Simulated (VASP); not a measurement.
# InAg3 (Pm-3m) in VASP: further runs

The runs below take InAg3 through single point, with PBEsol.

All numbers are computed with VASP 6.6.1; they aren't measurements. Logs are shortened: lines on timing, memory, paths and dates and some standing lists are left out, and cuts for length are marked.

## 1. The undisturbed crystal

The structure is cubic, space group Pm-3m (No. 221). The conventional cell has a = 4.144 Å, b = 4.144 Å, c = 4.144 Å, α = 90.00°, β = 90.00°, γ = 90.00°. Around In (site symmetry m-3m) lie 12 Ag at 2.93 Å. Ag (site symmetry 4/mmm) has 4 In at 2.93 Å and 8 Ag at 2.93 Å as nearest neighbours.

## 2. Single point, PBEsol (volume scaled by 0.96)

INCAR reads:

```
  ALGO = Normal
  EDIFF = 1E-6
  ENCUT = 520
  GGA = PS
  ISIF = 2
  ISMEAR = -1
  LASPH = True
  LCHARG = False
  LREAL = False
  LWAVE = False
  NBANDS = 31
  NELM = 100
  PREC = Accurate
  SIGMA = 0.05
```

KPOINTS reads:

```
k-points
0
Gamma
  9 9 9
```

POSCAR reads:

```
InAg3
1.0
    4.0879931344      0.0000000000      0.0000000000
    0.0000000000      4.0879931344      0.0000000000
    0.0000000000      0.0000000000      4.0879931344
In Ag
1 3
Direct
    0.0000000000      0.0000000000      0.0000000000
    0.0000000000      0.5000000000      0.5000000000
    0.5000000000      0.0000000000      0.5000000000
    0.5000000000      0.5000000000      0.0000000000
```

Potentials or basis: VASP PAW PBE potentials, release 64 (In_d, Ag).

Command:

```
$ cat potpaw_PBE.64/In_d/POTCAR potpaw_PBE.64/Ag/POTCAR > POTCAR
$ mpirun -np 1 vasp_std > vasp.out
```

OUTCAR:

```text
EDIFF = 1E-6
   ENCUT = 520
   GGA = PS
   ISIF = 2
   ISMEAR = -1
   LASPH = True
   LREAL = False
   NELM = 100
   PREC = Accurate

 ion  position               nearest neighbor table
   1  0.000  0.000  0.000-   2 2.89   3 2.89   4 2.89   2 2.89   3 2.89   2 2.89   4 2.89   2 2.89
                             3 2.89   4 2.89   3 2.89   4 2.89
   2  0.000  0.500  0.500-   1 2.89   3 2.89   4 2.89   1 2.89   4 2.89   1 2.89   3 2.89   1 2.89
                             3 2.89   4 2.89   4 2.89   3 2.89
   3  0.500  0.000  0.500-   1 2.89   2 2.89   4 2.89   1 2.89   4 2.89   2 2.89   4 2.89   4 2.89
                             1 2.89   2 2.89   1 2.89   2 2.89
   4  0.500  0.500  0.000-   1 2.89   2 2.89   3 2.89   2 2.89   3 2.89   1 2.89   3 2.89   3 2.89
                             1 2.89   2 2.89   2 2.89   1 2.89

  LATTYP: Found a simple cubic cell.
 ALAT       =     4.0879931344

  Lattice vectors:

 A1 = (   4.0879931344,   0.0000000000,   0.0000000000)
 A2 = (   0.0000000000,   4.0879931344,   0.0000000000)
 A3 = (   0.0000000000,   0.0000000000,   4.0879931344)

Analysis of symmetry for initial positions (statically):
=====================================================================
 Subroutine PRICEL returns:
 Original cell was already a primitive cell.

 Routine SETGRP: Setting up the symmetry group for a
 simple cubic supercell.

 Subroutine GETGRP returns: Found 48 space group operations
 (whereof 48 operations were pure point group operations)
 out of a pool of 48 trial point group operations.

The static configuration has the point symmetry O_h .

Analysis of symmetry for dynamics (positions and initial velocities):
=====================================================================
 Subroutine PRICEL returns:
 Original cell was already a primitive cell.

 Routine SETGRP: Setting up the symmetry group for a
 simple cubic supercell.

 Subroutine GETGRP returns: Found 48 space group operations
 (whereof 48 operations were pure point group operations)
 out of a pool of 48 trial point group operations.

The dynamic configuration has the point symmetry O_h .

 Subroutine INISYM returns: Found 48 space group operations
 (whereof 48 operations are pure point group operations),
 and found     1 'primitive' translations

----------------------------------------------------------------------------------------

                                     Primitive cell

  volume of cell :      68.3173

  direct lattice vectors                    reciprocal lattice vectors
[... 86 lines left out ...]
   LNONCOLLINEAR =      F non collinear calculations
   LSORBIT =      F    spin-orbit coupling
   LASPH  =      T    aspherical Exc in radial PAW
   ENCUT  =  520.0 eV  38.22 Ry    6.18 a.u.   7.60  7.60  7.60*2*pi/ulx,y,z
   NELM   =    100;   NELMIN=  2; NELMDL= -5     # of ELM steps
   EDIFF  = 0.1E-05   stopping-criterion for ELM
   LREAL  =      F    real-space projection
   EDIFFG = 0.1E-04   stopping-criterion for IOM
   NSW    =      0    number of steps for IOM
   IBRION =     -1    ionic relax: 0-MD 1-quasi-New 2-CG
   NFREE  =      0    steps in history (QN), initial steepest desc. (CG)
   ISIF   =      2    stress and relaxation
   ISYM   =      2    0-nonsym 1-usesym 2-fastsym
   POTIM  = 0.5000    time-step for ionic-motion
   TEBEG  =    0.0;   TEEND  =   0.0 temperature during run
   PSTRESS=    0.0 pullay stress
   NELECT =      46.0000    total number of electrons
   NUPDOWN=      -1.0000    fix difference up-down
   EMIN   =  10.00;   EMAX   =-10.00  energy-range for DOS
   EFERMI =   0.00;   METHOD = LEGACY
   ISMEAR =    -1;   SIGMA  =   0.05  broadening in eV -4-tet -1-fermi 0-gaus
   EFERMI_NEDOS =   21; number of points for ismear=-14 and -15
   IALGO  =     38    algorithm
   IMIX   =      4    mixing-type and parameters
     AMIX     =   0.40;   BMIX     =  1.00
     AMIX_MAG =   1.60;   BMIX_MAG =  1.00
  volume/ion in A,a.u.               =      17.08       115.26
  Fermi-wavevector in a.u.,A,eV,Ry     =   1.434886  2.711541 28.012991  2.058897
  Thomas-Fermi vector in A             =   2.554245
   LORBIT       =      0    0 simple, 1 ext, 2 COOP (PROOUT), +10 PAW based schemes
   GGA     = PS    functional components
   LHFCALC =     F    Hartree Fock is set to
   AEXX    =    0.0000 exact exchange contribution
   IVDW    =     0    specifies the selected vdW correction
   LEPSILON=     F    determine dielectric tensor
   LRPA    =     F    only Hartree local field effects (RPA)
 non-spin polarized calculation
  energy-cutoff  :      520.00
  volume of cell :       68.32
 maximum number of plane-waves:      1853
   NGX = 15   NGY = 15   NGZ = 15

 number of electron      45.9999995 magnetization

 Free energy of the ion-electron system (eV)
  ---------------------------------------------------
  ext. energy  EPLUGINS =         0.00000000
  ---------------------------------------------------
  free energy    TOTEN  =       -13.09268239 eV

  energy without entropy =      -13.07503936  energy(sigma->0) =      -13.08386087

 E-fermi :   9.8485     XC(G=0): -12.4758

 val. band max:        9.8373680416   @ k =   0.4444   0.3333   0.0000
 cond. band min:       9.8486651892   @ k =   0.2222   0.1111   0.1111
 fundamental gap:      0.0112971475
 Fermi energy:         9.8485381609

 k-point     1 :       0.0000    0.0000    0.0000
  band No.  band energies     occupation
      1      -5.0315      2.00000
      2      -5.0315      2.00000
      3      -4.9870      2.00000
      4      -4.9870      2.00000
      5      -4.9870      2.00000
      6      -0.0183      2.00000
[... 805 lines left out ...]
     30      18.6089      0.00000
     31      20.0465      0.00000

 [... further k-points ...]
[... 5 lines left out ...]
  --------------------------------------------------------------------------------------
  -------------------------------------------------------------------------------------
  Total        1.7733444      1.7733444      1.7733444     -0.0000000      0.0000000      0.0000000
  in kB       41.5884934     41.5884934     41.5884934     -0.0000000      0.0000000      0.0000000
  external PRESSURE =      41.5884934 kB  Pullay stress =       0.0000000 kB

 VOLUME and BASIS-vectors are now :
 -----------------------------------------------------------------------------
  energy-cutoff  :      520.00
  volume of cell :       68.32
      direct lattice vectors                 reciprocal lattice vectors
     4.087993134  0.000000000  0.000000000     0.244618806  0.000000000  0.000000000
     0.000000000  4.087993134  0.000000000     0.000000000  0.244618806  0.000000000
     0.000000000  0.000000000  4.087993134     0.000000000  0.000000000  0.244618806

 POSITION                                       TOTAL-FORCE (eV/Angst)
 -----------------------------------------------------------------------------------
      0.00000      0.00000      0.00000         0.000000      0.000000      0.000000
      0.00000      2.04400      2.04400         0.000000      0.000000      0.000000
      2.04400      0.00000      2.04400         0.000000      0.000000      0.000000
      2.04400      2.04400      0.00000         0.000000      0.000000      0.000000
 -----------------------------------------------------------------------------------
    total drift:                                0.000000      0.000000     -0.000000

  FREE ENERGIE OF THE ION-ELECTRON SYSTEM (eV)
  ---------------------------------------------------
  free  energy   TOTEN  =       -13.0926823910 eV

  energy  without entropy=      -13.0750393573  energy(sigma->0) =      -13.08386087
```

OSZICAR:

```text
N       E                     dE             d eps       ncg     rms          rms(c)
DAV:   1     0.400588291421E+03    0.40059E+03   -0.22270E+04  2191   0.182E+03
DAV:   2     0.119462395620E+02   -0.38864E+03   -0.36528E+03  2226   0.445E+02
DAV:   3    -0.139123365266E+02   -0.25859E+02   -0.25329E+02  2443   0.117E+02
DAV:   4    -0.145371786990E+02   -0.62484E+00   -0.62434E+00  2561   0.165E+01
DAV:   5    -0.145616728215E+02   -0.24494E-01   -0.24493E-01  3103   0.343E+00    0.116E+01
DAV:   6    -0.131699095592E+02    0.13918E+01   -0.46155E+00  2380   0.184E+01    0.690E+00
DAV:   7    -0.131153114508E+02    0.54598E-01   -0.10021E-01  2886   0.382E+00    0.381E+00
DAV:   8    -0.130936319670E+02    0.21679E-01   -0.18401E-02  3030   0.162E+00    0.391E-01
DAV:   9    -0.130926780941E+02    0.95387E-03   -0.36907E-03  2929   0.860E-01    0.145E-01
DAV:  10    -0.130926825040E+02   -0.44098E-05   -0.17787E-04  2380   0.972E-02    0.430E-02
DAV:  11    -0.130926813267E+02    0.11773E-05   -0.12286E-05  2587   0.440E-02    0.173E-02
DAV:  12    -0.130926823348E+02   -0.10081E-05   -0.96242E-07  1458   0.101E-02    0.110E-03
DAV:  13    -0.130926823910E+02   -0.56167E-07   -0.36149E-07  1351   0.710E-03
   1 F= -.13092682E+02 E0= -.13083861E+02  d E =-.176430E-01
```

stdout:

```text
POSCAR found type information on POSCAR InAg
 POSCAR found :  2 types and       4 ions
 scaLAPACK will be used
 -----------------------------------------------------------------------------
|                                                                             |
|                                                                             |
|     You enforced a specific xc type in the INCAR file but a different       |
|     I HOPE YOU KNOW WHAT YOU ARE DOING!                                     |
|                                                                             |
 -----------------------------------------------------------------------------

 LDA part: xc-table for (Slater+PW92), standard interpolation
 POSCAR, INCAR and KPOINTS ok, starting setup
 FFT: planning ... GRIDC
 FFT: planning ... GRID_SOFT
 FFT: planning ... GRID
 WAVECAR not read
 entering main loop
```

Run time: 34 s. Hardware: 1 thread of AMD EPYC 9R14 (Zen 4), shared host; peak memory 0.18 GiB.

Results:

```
Free energy            : -13.0927 eV
Pressure               : 4.2 GPa
Band gap on the k mesh : none (metal or under the smearing width)
```

Caveat: the PAW data sets were made with another functional, which shifts forces and pressure a little.

## 3. Single point, PBEsol (volume scaled by 0.99)

INCAR reads:

```
  PREC = Accurate
  ENCUT = 520
  EDIFF = 1E-6
  ISMEAR = -1
  SIGMA = 0.05
  LREAL = False
  LASPH = True
  NELM = 60
  ALGO = Normal
  ISIF = 2
  LWAVE = False
  LCHARG = False
  GGA = PS
  NBANDS = 31
```

KPOINTS reads:

```
Automatic mesh
0
Gamma
  9 9 9
```

POSCAR reads:

```
InAg3
1.0
    4.1301403647      0.0000000000      0.0000000000
    0.0000000000      4.1301403647      0.0000000000
    0.0000000000      0.0000000000      4.1301403647
In Ag
1 3
Direct
    0.0000000000      0.0000000000      0.0000000000
    0.0000000000      0.5000000000      0.5000000000
    0.5000000000      0.0000000000      0.5000000000
    0.5000000000      0.5000000000      0.0000000000
```

Potentials or basis: VASP PAW PBE potentials, release 64 (In_d, Ag).

Command:

```
$ cat potpaw_PBE.64/In_d/POTCAR potpaw_PBE.64/Ag/POTCAR > POTCAR
$ mpirun -np 1 vasp_std > vasp.out
```

It took 33 s on 1 thread of AMD EPYC 9R14 (Zen 4), shared host; peak memory 0.19 GiB.

Results (log left out):

```yaml
Free_energy: -13.1252 eV
Pressure: 0.7 GPa
Band_gap_on_the_k_mesh: none (metal or under the smearing width)
```

Levels at points of the mesh, in eV from the Fermi level:
```tsv
k point	band 19	band 20	band 21	band 22	band 23	band 24	band 25	band 26	band 27	band 28
(0.00, 0.00, 0.00)	-3.35	-3.35	-3.35	-0.36	-0.36	-0.36	3.07	4.76	4.76	8.12
```

Caveat: the PAW data sets were made with another functional, which shifts forces and pressure a little.
